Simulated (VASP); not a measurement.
LiPb: single point with r2SCAN+D3(BJ)

Crystal: LiPb.

```xyz
2
Lattice="2.4725 1.4275 2.0453 -2.4725 1.4275 2.0453 0.0000 -2.8550 2.0453" Properties=species:S:1:pos:R:3 pbc="T T T"
Li    0.0000    0.0000    3.0680
Pb    0.0000    0.0000    0.0000
```

| Property | Result |
| --- | --- |
| Program | VASP 6.6.1 |
| Task | single point |
| Functional | r2SCAN |
| Dispersion | D3(BJ) |
| Potentials or basis | VASP PAW PBE potentials, release 64 (Li_sv, Pb_d) |
| Cutoff | 520 eV |
| k mesh | 8 × 8 × 8 |
| Occupations | methfessel-paxton, width 0.15 eV |
| Spin | no spin polarisation |
| Dipole correction | no |
| Further INCAR settings | ALGO = Normal; EDIFF = 1e-06; NBANDS = 16 |

```
Dispersion energy per atom : -0.155 eV
```

Levels at points of the mesh, in eV from the Fermi level:
```tsv
k point	band 6	band 7	band 8	band 9	band 10	band 11	band 12	band 13
(0.00, 0.00, 0.00)	-17.18	-11.14	2.48	2.48	2.59	6.62	6.91	6.91
(0.50, 0.00, 0.00)	-17.17	-9.44	-4.24	4.93	4.99	6.87	8.15	8.22
(0.50, 0.50, 0.00)	-17.04	-7.53	-3.03	-2.96	2.77	7.01	9.46	9.91
(0.50, 0.50, 0.50)	-17.03	-5.74	-0.79	-0.68	-0.68	2.83	2.94	2.94
```

It took 90 s on 1 thread of AMD EPYC 9R45 96-Core Processor (Zen 5), on a shared host, peak memory 0.17 GiB.

Caveat: three body term missing; spin-orbit coupling is left out, which moves the levels of the heavy elements.
